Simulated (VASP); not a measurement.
# AlAg (P1) in VASP: single point with r2SCAN

Aim: the single point of AlAg with r2SCAN.

Program: VASP 6.6.1. These are calculated values, not measurements. Logs are shortened: lines on timing, memory, paths and dates and some standing lists are left out, and cuts for length are marked.

### 1 The cell of the first run

The typed cell holds 2 atoms: a = 2.926 Å, b = 2.935 Å, c = 4.428 Å, α = 90.14°, β = 90.38°, γ = 120.29°.

### 2 Single point, r2SCAN

Input file POSCAR:

```
AlAg
1.0
    2.9263865500     -0.0097546218     -0.0097546218
   -1.4716410303      2.5392024109     -0.0035704394
   -0.0147586814     -0.0147586814      4.4276044300
Al Ag
1 1
Direct
    0.0000000000      0.0000000000      0.5000000000
    0.6666666667      0.3333333333      0.0000000000
```

Input file INCAR.step1:

```
SYSTEM = AlAg
PREC = Accurate
ENCUT = 550
ISMEAR = 1
SIGMA = 0.1
LREAL = .False.
LASPH = .True.
NELM = 120
NBANDS = 14
GGA = PE
ALGO = Normal
EDIFF = 1E-5
LWAVE = .True.
LCHARG = .False.
GGA_COMPAT = .False.
```

Input file INCAR.step2:

```
SYSTEM = AlAg
PREC = Accurate
ENCUT = 550
EDIFF = 1E-6
ISMEAR = 1
SIGMA = 0.1
LREAL = .False.
LASPH = .True.
NELM = 120
ALGO = Normal
ISIF = 2
LWAVE = .False.
LCHARG = .False.
METAGGA = R2SCAN
LMIXTAU = .True.
NBANDS = 14
ISTART = 1
GGA_COMPAT = .False.
```

Input file KPOINTS:

```
Automatic mesh
0
Gamma
  14 14 8
  0 0 0
```

Potentials or basis: VASP PAW PBE potentials, release 64 (Al, Ag).

The run is started by

```sh
$ cat potpaw_PBE.64/Al/POTCAR potpaw_PBE.64/Ag/POTCAR > POTCAR
$ cp INCAR.step1 INCAR
$ mpirun -np 1 vasp_std > vasp.out
$ cp INCAR.step2 INCAR
$ mpirun -np 1 vasp_std > vasp.out
```

OUTCAR:

```text
SYSTEM = AlAg
   PREC = Accurate
   ENCUT = 550
   EDIFF = 1E-6
   ISMEAR = 1
   LREAL = .False.
   LASPH = .True.
   NELM = 120
   ISIF = 2
   METAGGA = R2SCAN
   ISTART = 1

 ion  position               nearest neighbor table
   1  0.000  0.000  0.500-   2 2.77   2 2.78   2 2.78   2 2.79   2 2.79   2 2.79
   2  0.667  0.333  0.000-   1 2.77   1 2.78   1 2.78   1 2.79   1 2.79   1 2.79

  LATTYP: Found a triclinic cell.
 ALAT       =     2.9348405329
 B/A-ratio  =     2.3007654109
 C/A-ratio  =     0.9971305195
 COS(alpha) =     0.0006318481
 COS(beta)  =     0.5043124746
 COS(gamma) =     0.6523043318

  Lattice vectors:

 A1 = (  -1.4716410303,   2.5392024109,  -0.0035704394)
 A2 = (  -0.0021368292,   5.0834088814,  -4.4444999306)
 A3 = (  -2.9263865500,   0.0097546218,   0.0097546218)

Analysis of symmetry for initial positions (statically):
=====================================================================
 Subroutine PRICEL returns:
 Original cell was already a primitive cell.

 Routine SETGRP: Setting up the symmetry group for a
 triclinic supercell.

 Subroutine GETGRP returns: Found  1 space group operations
 (whereof  1 operations were pure point group operations)
 out of a pool of  2 trial point group operations.

The static configuration has the point symmetry C_1 .

Analysis of symmetry for dynamics (positions and initial velocities):
=====================================================================
 Subroutine PRICEL returns:
 Original cell was already a primitive cell.

 Routine SETGRP: Setting up the symmetry group for a
 triclinic supercell.

 Subroutine GETGRP returns: Found  1 space group operations
 (whereof  1 operations were pure point group operations)
 out of a pool of  2 trial point group operations.

The dynamic configuration has the point symmetry C_1 .

 Subroutine INISYM returns: Found  1 space group operations
 (whereof  1 operations are pure point group operations),
 and found     1 'primitive' translations

----------------------------------------------------------------------------------------

                                     Primitive cell

  volume of cell :      32.8359

  direct lattice vectors                    reciprocal lattice vectors
     2.926386550 -0.009754622 -0.009754622     0.342385826  0.198438480  0.001802748
    -1.471641030  2.539202411 -0.003570439     0.001319703  0.394591166  0.001319703
    -0.014758681 -0.014758681  4.427604430     0.000755387  0.000755387  0.225860804

  length of vectors
     2.926419065  2.934840533  4.427653625     0.395738720  0.394595580  0.225863331

  position of ions in fractional coordinates (direct lattice)
     0.000000000  0.000000000  0.500000000
     0.666666667  0.333333333  1.000000000

  ion indices of the primitive-cell ions
   primitive index   ion index
                 1           1
                 2           2

----------------------------------------------------------------------------------------

 KPOINTS: Automatic mesh

Automatic generation of k-mesh.
 Grid dimensions read from file:
 generate k-points for:   14   14    8

 Generating k-lattice:

  Cartesian coordinates                     Fractional coordinates (reciprocal lattice)
     0.024456130  0.014174177  0.000128768     0.071428571 -0.000000000  0.000000000
     0.000094264  0.028185083  0.000094264    -0.000000000  0.071428571  0.000000000
     0.000094423  0.000094423  0.028232601     0.000000000 -0.000000000  0.125000000

  Length of vectors
     0.028267051  0.028185399  0.028232916

  Shift w.r.t. Gamma in fractional coordinates (k-lattice)
     0.000000000  0.000000000  0.000000000

 Subroutine IBZKPT returns following result:
 ===========================================

 Found    788 irreducible k-points:

 Following reciprocal coordinates:
            Coordinates               Weight
  0.000000  0.000000  0.000000      1.000000
  0.071429  0.000000 -0.000000      2.000000
  0.142857 -0.000000  0.000000      2.000000
  0.214286  0.000000 -0.000000      2.000000
  0.285714 -0.000000 -0.000000      2.000000
  0.357143 -0.000000  0.000000      2.000000
[... 16 lines left out ...]
  0.000000  0.142857 -0.000000      2.000000
  0.071429  0.142857 -0.000000      2.000000
 [... further k-points ...]
   k-points           NKPTS =    788   k-points in BZ     NKDIM =    788   number of bands    NBANDS=     14
   number of dos      NEDOS =    301   number of ions     NIONS =      2
   total plane-waves  NPLWV =  20736
   dimension x,y,z NGX =    24 NGY =   24 NGZ =   36
   dimension x,y,z NGXF=    48 NGYF=   48 NGZF=   72
   ions per type =               1   1
   NGX,Y,Z   is equivalent  to a cutoff of  13.63, 13.59, 13.52 a.u.
   NGXF,Y,Z  is equivalent  to a cutoff of  27.27, 27.19, 27.03 a.u.
 SYSTEM =  AlAg
   PREC   = accura    normal or accurate (medium, high low for compatibility)
   ISTART =      1    job   : 0-new  1-cont  2-samecut
   ICHARG =      0    charge: 1-file 2-atom 10-const
   ISPIN  =      1    spin polarized calculation?
   LNONCOLLINEAR =      F non collinear calculations
   LSORBIT =      F    spin-orbit coupling
   LASPH  =      T    aspherical Exc in radial PAW
   ENCUT  =  550.0 eV  40.42 Ry    6.36 a.u.   5.60  5.61  8.47*2*pi/ulx,y,z
   NELM   =    120;   NELMIN=  2; NELMDL=  0     # of ELM steps
   EDIFF  = 0.1E-05   stopping-criterion for ELM
   LREAL  =      F    real-space projection
   EDIFFG = 0.1E-04   stopping-criterion for IOM
   NSW    =      0    number of steps for IOM
   IBRION =     -1    ionic relax: 0-MD 1-quasi-New 2-CG
   NFREE  =      0    steps in history (QN), initial steepest desc. (CG)
   ISIF   =      2    stress and relaxation
   ISYM   =      2    0-nonsym 1-usesym 2-fastsym
   POTIM  = 0.5000    time-step for ionic-motion
   TEBEG  =    0.0;   TEEND  =   0.0 temperature during run
   PSTRESS=    0.0 pullay stress
   NELECT =      14.0000    total number of electrons
   NUPDOWN=      -1.0000    fix difference up-down
   EMIN   =  10.00;   EMAX   =-10.00  energy-range for DOS
   EFERMI =   0.00;   METHOD = LEGACY
   ISMEAR =     1;   SIGMA  =   0.10  broadening in eV -4-tet -1-fermi 0-gaus
   EFERMI_NEDOS =   21; number of points for ismear=-14 and -15
   IALGO  =     38    algorithm
   IMIX   =      4    mixing-type and parameters
     AMIX     =   0.40;   BMIX     =  1.00
     AMIX_MAG =   1.60;   BMIX_MAG =  1.00
  volume/ion in A,a.u.               =      16.42       110.79
  Fermi-wavevector in a.u.,A,eV,Ry     =   1.232163  2.328450 20.656705  1.518225
  Thomas-Fermi vector in A             =   2.366944
   LORBIT       =      0    0 simple, 1 ext, 2 COOP (PROOUT), +10 PAW based schemes
   METAGGA = R2SCAN    functional components
   LHFCALC =     F    Hartree Fock is set to
   AEXX    =    0.0000 exact exchange contribution
   IVDW    =     0    specifies the selected vdW correction
   LEPSILON=     F    determine dielectric tensor
   LRPA    =     F    only Hartree local field effects (RPA)
 non-spin polarized calculation
 Methfessel and Paxton  Order N= 1 SIGMA  =   0.10
  energy-cutoff  :      550.00
  volume of cell :       32.84
 maximum number of plane-waves:      1000
   NGX = 11   NGY = 11   NGZ = 17

 number of electron      14.0000006 magnetization

 Free energy of the ion-electron system (eV)
  ---------------------------------------------------
  ext. energy  EPLUGINS =         0.00000000
  ---------------------------------------------------
  free energy    TOTEN  =       -28.13207315 eV

  energy without entropy =      -28.13110374  energy(sigma->0) =      -28.13175002

 E-fermi :   9.0570     XC(G=0): -12.2007

 val. band max:        9.0545308666   @ k =   0.4286   0.0000   0.3750
 cond. band min:       9.0570650358   @ k =  -0.2143   0.5000   0.1250
 fundamental gap:      0.0025341692
 Fermi energy:         9.0569719966

 k-point     1 :       0.0000    0.0000    0.0000
  band No.  band energies     occupation
      1      -1.9696      2.00000
      2       1.8515      2.00000
      3       3.0672      2.00000
      4       3.1220      2.00000
      5       3.8999      2.00000
      6       3.9099      2.00000
      7       5.9884      2.00000
      8       9.4115     -0.00001
      9      20.5826      0.00000
     10      20.7491      0.00000
     11      21.6443      0.00000
     12      21.7988      0.00000
     13      22.4355      0.00000
     14      25.6276      0.00000

 k-point     2 :       0.0714    0.0000   -0.0000
  band No.  band energies     occupation
      1      -1.8425      2.00000
      2       1.9301      2.00000
      3       3.0708      2.00000
      4       3.1436      2.00000
      5       3.7001      2.00000
      6       3.8834      2.00000
      7       6.3033      2.00000
      8       9.4792     -0.00000
      9      18.9804      0.00000
     10      19.5947      0.00000
     11      21.2380      0.00000
     12      22.8462      0.00000
     13      23.7484      0.00000
     14      25.1937      0.00000

 k-point     3 :       0.1429   -0.0000    0.0000
  band No.  band energies     occupation
      1      -1.4668      2.00000
      2       2.1312      2.00000
      3       2.9753      2.00000
      4       3.2824      2.00000
      5       3.3438      2.00000
      6       3.8355      2.00000
      7       7.0381      2.00000
      8       9.6883     -0.00000
      9      16.4414      0.00000
     10      18.3893      0.00000
     11      20.4619      0.00000
     12      23.1811      0.00000
     13      24.6215      0.00000
     14      24.9448      0.00000
[... 324 lines left out ...]
 k-point    23 :       0.0000    0.1429   -0.0000
  band No.  band energies     occupation
      1      -1.4697      2.00000
      2       2.1261      2.00000
      3       2.9584      2.00000
      4       3.2811      2.00000
      5       3.3642      2.00000
      6       3.8413      2.00000
      7       7.0322      2.00000
      8       9.6860     -0.00000
      9      16.3473      0.00000
     10      18.4724      0.00000
     11      20.5192      0.00000
     12      23.1331      0.00000
     13      24.6424      0.00000
     14      24.9458      0.00000

 k-point    24 :       0.0714    0.1429   -0.0000
  band No.  band energies     occupation
      1      -1.1010      2.00000
      2       2.2890      2.00000
      3       2.8799      2.00000
      4       3.0133      2.00000
      5       3.5742      2.00000
      6       3.7845      2.00000
      7       7.6317      2.00000
      8       9.9061     -0.00000
      9      15.1349      0.00000
     10      16.6990      0.00000
     11      21.4472      0.00000
     12      21.9776      0.00000
     13      24.0289      0.00000
     14      24.8618      0.00000

 [... further k-points ...]

------------------------ aborting loop because EDIFF is reached ----------------------------------------

  FORCE on cell =-STRESS in cart. coord.  units (eV):
  Direction    XX          YY          ZZ          XY          YZ          ZX
  --------------------------------------------------------------------------------------
  -------------------------------------------------------------------------------------
  Total        0.0362165      0.0329085     -0.2479533     -0.0236522      0.0338569      0.0350229
  in kB        1.7671299      1.6057197    -12.0985196     -1.1540730      1.6519979      1.7088934
  external PRESSURE =      -2.9085567 kB  Pullay stress =       0.0000000 kB

 VOLUME and BASIS-vectors are now :
 -----------------------------------------------------------------------------
  energy-cutoff  :      550.00
  volume of cell :       32.84
      direct lattice vectors                 reciprocal lattice vectors
     2.926386550 -0.009754622 -0.009754622     0.342385826  0.198438480  0.001802748
    -1.471641030  2.539202411 -0.003570439     0.001319703  0.394591166  0.001319703
    -0.014758681 -0.014758681  4.427604430     0.000755387  0.000755387  0.225860804

 POSITION                                       TOTAL-FORCE (eV/Angst)
 -----------------------------------------------------------------------------------
     -0.00738     -0.00738      2.21380        -0.002220     -0.000515     -0.000458
      1.46038      0.83990     -0.00769         0.002220      0.000515      0.000458
 -----------------------------------------------------------------------------------
    total drift:                               -0.000317     -0.000131      0.000403

  FREE ENERGIE OF THE ION-ELECTRON SYSTEM (eV)
  ---------------------------------------------------
  free  energy   TOTEN  =       -28.1320731533 eV

  energy  without entropy=      -28.1311037418  energy(sigma->0) =      -28.13175002
```

Wall time 24 min (1 thread of Oxide Virtual Turin-like, shared host); peak memory 0.47 GiB.

Results:

```
Free energy            : -28.1321 eV
Pressure               : -0.3 GPa
Band gap on the k mesh : zero (bands 7 and 8 overlap by 2.40 eV)
```

Forces in eV/Å, atoms in the order of the input:
```
Al  -0.002 -0.001  0.000
Ag   0.002  0.001  0.000
```

Levels at points of the mesh, in eV from the Fermi level:
```csv
k point,band 3,band 4,band 5,band 6,band 7,band 8,band 9,band 10,band 11,band 12
"(0.00, 0.00, 0.00)",-5.99,-5.93,-5.16,-5.15,-3.07,0.35,11.53,11.69,12.59,12.74
"(0.50, 0.00, 0.00)",-6.68,-5.49,-4.54,-4.34,-2.05,2.91,4.21,5.99,6.23,7.32
"(0.00, 0.50, 0.00)",-6.69,-5.48,-4.57,-4.34,-2.07,2.89,4.17,5.96,6.34,7.27
"(0.50, 0.50, 0.00)",-6.70,-5.47,-4.61,-4.35,-2.09,2.86,4.14,5.94,6.45,7.22
"(0.00, 0.00, 0.50)",-6.36,-5.98,-5.93,-5.19,-5.18,6.91,10.12,12.15,12.30,13.00
"(0.50, 0.00, 0.50)",-5.61,-5.56,-4.34,-3.82,-1.63,-0.78,1.34,8.05,8.06,10.09
"(0.00, 0.50, 0.50)",-5.61,-5.54,-4.34,-3.85,-1.66,-0.82,1.29,8.12,8.16,10.19
"(0.50, 0.50, 0.50)",-5.62,-5.53,-4.35,-3.88,-1.70,-0.85,1.24,8.18,8.26,10.30
```

Caveat: the PAW data sets were made with another functional, which shifts forces and pressure a little.
